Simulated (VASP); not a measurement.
# Zn₆₄S₆₃: finite-size correction: vacancy of S, charge 2

Zn₆₄S₆₃, defect, 127 atoms in the cell. PBE, charged point defect in a supercell; PAW potentials Zn, S (PBE set).

Defect: vacancy of S; Charge (e): 2.

## Input

INCAR.step1:
```
SYSTEM = Zn8S7
  PREC = Accurate
  ENCUT = 420
  EDIFF = 1E-7
  ISMEAR = 0
  SIGMA = 0.05
  ALGO = Normal
  LREAL = .FALSE.
  LASPH = .TRUE.
  NELM = 100
  LWAVE = .FALSE.
  LCHARG = .FALSE.
  IBRION = 2
  NSW = 30
  ISIF = 3
  EDIFFG = -0.005
  KPAR = 4
```

INCAR.step2, as INCAR.step1 but for:
```
- ENCUT = 420
- EDIFF = 1E-7
- IBRION = 2
- NSW = 30
- ISIF = 3
- EDIFFG = -0.005
+ ENCUT = 390
+ EDIFF = 1E-8
+ LEPSILON = .TRUE.
```

INCAR.step3:
```
SYSTEM = Zn64S63
  PREC = Accurate
  ENCUT = 420
  EDIFF = 1E-6
  ISMEAR = 0
  SIGMA = 0.05
  ALGO = Normal
  LREAL = Auto
  LASPH = .TRUE.
  NELM = 100
  LWAVE = .FALSE.
  LCHARG = .FALSE.
  NCORE = 2
  KPAR = 2
```

INCAR.step5, as INCAR.step3 but for:
```
- LWAVE = .FALSE.
+ LWAVE = .TRUE.
+ NELECT = 1144.0
```

INCAR.step6, as INCAR.step5 but for:
```
- LWAVE = .TRUE.
+ LWAVE = .FALSE.
+ LMONO = .TRUE.
+ EPSILON = 6.025
+ DIPOL = 0.00000 0.00000 0.00000
```

INCAR.step7, as INCAR.step6 but for:
```
- LMONO = .TRUE.
+ IDIPOL = 4
```

KPOINTS.step1:
```
k-points
0
Gamma
  7 7 7
```

KPOINTS.step2:
```
k-points
0
Gamma
  8 8 8
```

KPOINTS.step3:
```
Automatic mesh
0
Gamma
  2 2 2
  0 0 0
```

POSCAR.step1:
```
ZnS
1.0
    0.0000000000      2.7020000000      2.7020000000
    2.7020000000      0.0000000000      2.7020000000
    2.7020000000      2.7020000000      0.0000000000
Zn S
1 1
Direct
    0.2500000000      0.2500000000      0.2500000000
    0.0000000000      0.0000000000      0.0000000000
```

POSCAR.step2:
```
ZnS
1.0
    0.0000000000      2.7211201383      2.7211201383
    2.7211201383      0.0000000000      2.7211201383
    2.7211201383      2.7211201383      0.0000000000
Zn S
1 1
Direct
    0.2500000000      0.2500000000      0.2500000000
    0.0000000000      0.0000000000      0.0000000000
```

POSCAR.step3:
```
ZnS
1.0
    0.0000000000     10.8844805530     10.8844805530
   10.8844805530      0.0000000000     10.8844805530
   10.8844805530     10.8844805530      0.0000000000
Zn S
64 64
Direct
    0.0625000000      0.0625000000      0.0625000000
    0.0625000000      0.0625000000      0.3125000000
    0.0625000000      0.0625000000      0.5625000000
    0.0625000000      0.0625000000      0.8125000000
    0.0625000000      0.3125000000      0.0625000000
    0.0625000000      0.3125000000      0.3125000000
    0.0625000000      0.3125000000      0.5625000000
    0.0625000000      0.3125000000      0.8125000000
    0.0625000000      0.5625000000      0.0625000000
    0.0625000000      0.5625000000      0.3125000000
    0.0625000000      0.5625000000      0.5625000000
    0.0625000000      0.5625000000      0.8125000000
    0.0625000000      0.8125000000      0.0625000000
    0.0625000000      0.8125000000      0.3125000000
    0.0625000000      0.8125000000      0.5625000000
    0.0625000000      0.8125000000      0.8125000000
    0.3125000000      0.0625000000      0.0625000000
    0.3125000000      0.0625000000      0.3125000000
    0.3125000000      0.0625000000      0.5625000000
    0.3125000000      0.0625000000      0.8125000000
    0.3125000000      0.3125000000      0.0625000000
    0.3125000000      0.3125000000      0.3125000000
    0.3125000000      0.3125000000      0.5625000000
    0.3125000000      0.3125000000      0.8125000000
    0.3125000000      0.5625000000      0.0625000000
    0.3125000000      0.5625000000      0.3125000000
    0.3125000000      0.5625000000      0.5625000000
    0.3125000000      0.5625000000      0.8125000000
    0.3125000000      0.8125000000      0.0625000000
    0.3125000000      0.8125000000      0.3125000000
    0.3125000000      0.8125000000      0.5625000000
    0.3125000000      0.8125000000      0.8125000000
    0.5625000000      0.0625000000      0.0625000000
    0.5625000000      0.0625000000      0.3125000000
    0.5625000000      0.0625000000      0.5625000000
    0.5625000000      0.0625000000      0.8125000000
    0.5625000000      0.3125000000      0.0625000000
    0.5625000000      0.3125000000      0.3125000000
    0.5625000000      0.3125000000      0.5625000000
    0.5625000000      0.3125000000      0.8125000000
    0.5625000000      0.5625000000      0.0625000000
    0.5625000000      0.5625000000      0.3125000000
    0.5625000000      0.5625000000      0.5625000000
    0.5625000000      0.5625000000      0.8125000000
    0.5625000000      0.8125000000      0.0625000000
    0.5625000000      0.8125000000      0.3125000000
    0.5625000000      0.8125000000      0.5625000000
    0.5625000000      0.8125000000      0.8125000000
    0.8125000000      0.0625000000      0.0625000000
    0.8125000000      0.0625000000      0.3125000000
    0.8125000000      0.0625000000      0.5625000000
    0.8125000000      0.0625000000      0.8125000000
    0.8125000000      0.3125000000      0.0625000000
    0.8125000000      0.3125000000      0.3125000000
    0.8125000000      0.3125000000      0.5625000000
    0.8125000000      0.3125000000      0.8125000000
    0.8125000000      0.5625000000      0.0625000000
    0.8125000000      0.5625000000      0.3125000000
    0.8125000000      0.5625000000      0.5625000000
    0.8125000000      0.5625000000      0.8125000000
    0.8125000000      0.8125000000      0.0625000000
    0.8125000000      0.8125000000      0.3125000000
    0.8125000000      0.8125000000      0.5625000000
    0.8125000000      0.8125000000      0.8125000000
    0.0000000000      0.0000000000      0.0000000000
    0.0000000000      0.0000000000      0.2500000000
    0.0000000000      0.0000000000      0.5000000000
    0.0000000000      0.0000000000      0.7500000000
    0.0000000000      0.2500000000      0.0000000000
    0.0000000000      0.2500000000      0.2500000000
    0.0000000000      0.2500000000      0.5000000000
    0.0000000000      0.2500000000      0.7500000000
    0.0000000000      0.5000000000      0.0000000000
    0.0000000000      0.5000000000      0.2500000000
    0.0000000000      0.5000000000      0.5000000000
    0.0000000000      0.5000000000      0.7500000000
    0.0000000000      0.7500000000      0.0000000000
    0.0000000000      0.7500000000      0.2500000000
    0.0000000000      0.7500000000      0.5000000000
    0.0000000000      0.7500000000      0.7500000000
    0.2500000000      0.0000000000      0.0000000000
    0.2500000000      0.0000000000      0.2500000000
    0.2500000000      0.0000000000      0.5000000000
    0.2500000000      0.0000000000      0.7500000000
    0.2500000000      0.2500000000      0.0000000000
    0.2500000000      0.2500000000      0.2500000000
    0.2500000000      0.2500000000      0.5000000000
    0.2500000000      0.2500000000      0.7500000000
    0.2500000000      0.5000000000      0.0000000000
    0.2500000000      0.5000000000      0.2500000000
    0.2500000000      0.5000000000      0.5000000000
    0.2500000000      0.5000000000      0.7500000000
    0.2500000000      0.7500000000      0.0000000000
    0.2500000000      0.7500000000      0.2500000000
    0.2500000000      0.7500000000      0.5000000000
    0.2500000000      0.7500000000      0.7500000000
    0.5000000000      0.0000000000      0.0000000000
    0.5000000000      0.0000000000      0.2500000000
    0.5000000000      0.0000000000      0.5000000000
    0.5000000000      0.0000000000      0.7500000000
    0.5000000000      0.2500000000      0.0000000000
    0.5000000000      0.2500000000      0.2500000000
    0.5000000000      0.2500000000      0.5000000000
    0.5000000000      0.2500000000      0.7500000000
    0.5000000000      0.5000000000      0.0000000000
    0.5000000000      0.5000000000      0.2500000000
    0.5000000000      0.5000000000      0.5000000000
    0.5000000000      0.5000000000      0.7500000000
    0.5000000000      0.7500000000      0.0000000000
    0.5000000000      0.7500000000      0.2500000000
    0.5000000000      0.7500000000      0.5000000000
    0.5000000000      0.7500000000      0.7500000000
    0.7500000000      0.0000000000      0.0000000000
    0.7500000000      0.0000000000      0.2500000000
    0.7500000000      0.0000000000      0.5000000000
    0.7500000000      0.0000000000      0.7500000000
    0.7500000000      0.2500000000      0.0000000000
    0.7500000000      0.2500000000      0.2500000000
    0.7500000000      0.2500000000      0.5000000000
    0.7500000000      0.2500000000      0.7500000000
    0.7500000000      0.5000000000      0.0000000000
    0.7500000000      0.5000000000      0.2500000000
    0.7500000000      0.5000000000      0.5000000000
    0.7500000000      0.5000000000      0.7500000000
    0.7500000000      0.7500000000      0.0000000000
    0.7500000000      0.7500000000      0.2500000000
    0.7500000000      0.7500000000      0.5000000000
    0.7500000000      0.7500000000      0.7500000000
```

POSCAR.step4:
```
Zn64S63
1.0
    0.0000000000     10.8844805530     10.8844805530
   10.8844805530      0.0000000000     10.8844805530
   10.8844805530     10.8844805530      0.0000000000
Zn S
64 63
Direct
    0.0625000000      0.0625000000      0.0625000000
    0.0625000000      0.0625000000      0.3125000000
    0.0625000000      0.0625000000      0.5625000000
    0.0625000000      0.0625000000      0.8125000000
    0.0625000000      0.3125000000      0.0625000000
    0.0625000000      0.3125000000      0.3125000000
    0.0625000000      0.3125000000      0.5625000000
    0.0625000000      0.3125000000      0.8125000000
    0.0625000000      0.5625000000      0.0625000000
    0.0625000000      0.5625000000      0.3125000000
    0.0625000000      0.5625000000      0.5625000000
    0.0625000000      0.5625000000      0.8125000000
    0.0625000000      0.8125000000      0.0625000000
    0.0625000000      0.8125000000      0.3125000000
    0.0625000000      0.8125000000      0.5625000000
    0.0625000000      0.8125000000      0.8125000000
    0.3125000000      0.0625000000      0.0625000000
    0.3125000000      0.0625000000      0.3125000000
    0.3125000000      0.0625000000      0.5625000000
    0.3125000000      0.0625000000      0.8125000000
    0.3125000000      0.3125000000      0.0625000000
    0.3125000000      0.3125000000      0.3125000000
    0.3125000000      0.3125000000      0.5625000000
    0.3125000000      0.3125000000      0.8125000000
    0.3125000000      0.5625000000      0.0625000000
    0.3125000000      0.5625000000      0.3125000000
    0.3125000000      0.5625000000      0.5625000000
    0.3125000000      0.5625000000      0.8125000000
    0.3125000000      0.8125000000      0.0625000000
    0.3125000000      0.8125000000      0.3125000000
    0.3125000000      0.8125000000      0.5625000000
    0.3125000000      0.8125000000      0.8125000000
    0.5625000000      0.0625000000      0.0625000000
    0.5625000000      0.0625000000      0.3125000000
    0.5625000000      0.0625000000      0.5625000000
    0.5625000000      0.0625000000      0.8125000000
    0.5625000000      0.3125000000      0.0625000000
    0.5625000000      0.3125000000      0.3125000000
    0.5625000000      0.3125000000      0.5625000000
    0.5625000000      0.3125000000      0.8125000000
    0.5625000000      0.5625000000      0.0625000000
    0.5625000000      0.5625000000      0.3125000000
    0.5625000000      0.5625000000      0.5625000000
    0.5625000000      0.5625000000      0.8125000000
    0.5625000000      0.8125000000      0.0625000000
    0.5625000000      0.8125000000      0.3125000000
    0.5625000000      0.8125000000      0.5625000000
    0.5625000000      0.8125000000      0.8125000000
    0.8125000000      0.0625000000      0.0625000000
    0.8125000000      0.0625000000      0.3125000000
    0.8125000000      0.0625000000      0.5625000000
    0.8125000000      0.0625000000      0.8125000000
    0.8125000000      0.3125000000      0.0625000000
    0.8125000000      0.3125000000      0.3125000000
    0.8125000000      0.3125000000      0.5625000000
    0.8125000000      0.3125000000      0.8125000000
    0.8125000000      0.5625000000      0.0625000000
    0.8125000000      0.5625000000      0.3125000000
    0.8125000000      0.5625000000      0.5625000000
    0.8125000000      0.5625000000      0.8125000000
    0.8125000000      0.8125000000      0.0625000000
    0.8125000000      0.8125000000      0.3125000000
    0.8125000000      0.8125000000      0.5625000000
    0.8125000000      0.8125000000      0.8125000000
    0.0000000000      0.0000000000      0.2500000000
    0.0000000000      0.0000000000      0.5000000000
    0.0000000000      0.0000000000      0.7500000000
    0.0000000000      0.2500000000      0.0000000000
    0.0000000000      0.2500000000      0.2500000000
    0.0000000000      0.2500000000      0.5000000000
    0.0000000000      0.2500000000      0.7500000000
    0.0000000000      0.5000000000      0.0000000000
    0.0000000000      0.5000000000      0.2500000000
    0.0000000000      0.5000000000      0.5000000000
    0.0000000000      0.5000000000      0.7500000000
    0.0000000000      0.7500000000      0.0000000000
    0.0000000000      0.7500000000      0.2500000000
    0.0000000000      0.7500000000      0.5000000000
    0.0000000000      0.7500000000      0.7500000000
    0.2500000000      0.0000000000      0.0000000000
    0.2500000000      0.0000000000      0.2500000000
    0.2500000000      0.0000000000      0.5000000000
    0.2500000000      0.0000000000      0.7500000000
    0.2500000000      0.2500000000      0.0000000000
    0.2500000000      0.2500000000      0.2500000000
    0.2500000000      0.2500000000      0.5000000000
    0.2500000000      0.2500000000      0.7500000000
    0.2500000000      0.5000000000      0.0000000000
    0.2500000000      0.5000000000      0.2500000000
    0.2500000000      0.5000000000      0.5000000000
    0.2500000000      0.5000000000      0.7500000000
    0.2500000000      0.7500000000      0.0000000000
    0.2500000000      0.7500000000      0.2500000000
    0.2500000000      0.7500000000      0.5000000000
    0.2500000000      0.7500000000      0.7500000000
    0.5000000000      0.0000000000      0.0000000000
    0.5000000000      0.0000000000      0.2500000000
    0.5000000000      0.0000000000      0.5000000000
    0.5000000000      0.0000000000      0.7500000000
    0.5000000000      0.2500000000      0.0000000000
    0.5000000000      0.2500000000      0.2500000000
    0.5000000000      0.2500000000      0.5000000000
    0.5000000000      0.2500000000      0.7500000000
    0.5000000000      0.5000000000      0.0000000000
    0.5000000000      0.5000000000      0.2500000000
    0.5000000000      0.5000000000      0.5000000000
    0.5000000000      0.5000000000      0.7500000000
    0.5000000000      0.7500000000      0.0000000000
    0.5000000000      0.7500000000      0.2500000000
    0.5000000000      0.7500000000      0.5000000000
    0.5000000000      0.7500000000      0.7500000000
    0.7500000000      0.0000000000      0.0000000000
    0.7500000000      0.0000000000      0.2500000000
    0.7500000000      0.0000000000      0.5000000000
    0.7500000000      0.0000000000      0.7500000000
    0.7500000000      0.2500000000      0.0000000000
    0.7500000000      0.2500000000      0.2500000000
    0.7500000000      0.2500000000      0.5000000000
    0.7500000000      0.2500000000      0.7500000000
    0.7500000000      0.5000000000      0.0000000000
    0.7500000000      0.5000000000      0.2500000000
    0.7500000000      0.5000000000      0.5000000000
    0.7500000000      0.5000000000      0.7500000000
    0.7500000000      0.7500000000      0.0000000000
    0.7500000000      0.7500000000      0.2500000000
    0.7500000000      0.7500000000      0.5000000000
    0.7500000000      0.7500000000      0.7500000000
```

Commands (each step's output is kept before the next begins):
```
cat potpaw_PBE.64/Zn/POTCAR potpaw_PBE.64/S/POTCAR > POTCAR
cp INCAR.step1 INCAR
cp KPOINTS.step1 KPOINTS
cp POSCAR.step1 POSCAR
mpirun -np 4 vasp_std > vasp.out
rm WAVECAR CHG
cp INCAR.step2 INCAR
cp KPOINTS.step2 KPOINTS
cp POSCAR.step2 POSCAR
mpirun -np 4 vasp_std > vasp.out
rm WAVECAR CHG
cp INCAR.step3 INCAR
cp KPOINTS.step3 KPOINTS
cp POSCAR.step3 POSCAR
mpirun -np 4 vasp_std > vasp.out
rm WAVECAR CHG
cp POSCAR.step4 POSCAR
mpirun -np 4 vasp_std > vasp.out
rm WAVECAR CHG
cp INCAR.step5 INCAR
mpirun -np 4 vasp_std > vasp.out
cp INCAR.step6 INCAR
mpirun -np 4 vasp_std > vasp.out
cp INCAR.step7 INCAR
mpirun -np 4 vasp_std > vasp.out
```

## Result

- Level over the valence top, corrected by a screened point charge and aligned potentials (eV): 0.20
- Uncorrected level (eV): 0.60
- Point-charge term (eV): 1.007
- Alignment term (eV): -0.211
- Cube root of the cell's volume (Å): 13.71

Level of the charged state (eV over the valence top):

| Treatment | eV |
|---|---|
| none | 0.60 |
| point charge in the crystal's dielectric | 0.09 |
| and potentials aligned far from the defect | 0.20 |

What VASP's own tags add to the energy:

| Tag | eV |
|---|---|
| LMONO with EPSILON | 1.007 |

Supercell on the primitive cell's vectors: (4 0 0), (0 4 0), (0 0 4).

Limits: the charge sits at a band edge and not on the defect in this cell, so the corrections, made for a bound charge, don't hold; the atoms stay at their places in the host, so the level is that of the unrelaxed defect; PBE's gap of the host is below the measured one, so levels near the band edges can shift or sink into the bands.

VASP 6.6.1 took 14029 s on 4 cores (Intel Xeon 6975P-C (Granite Rapids)), a shared host.
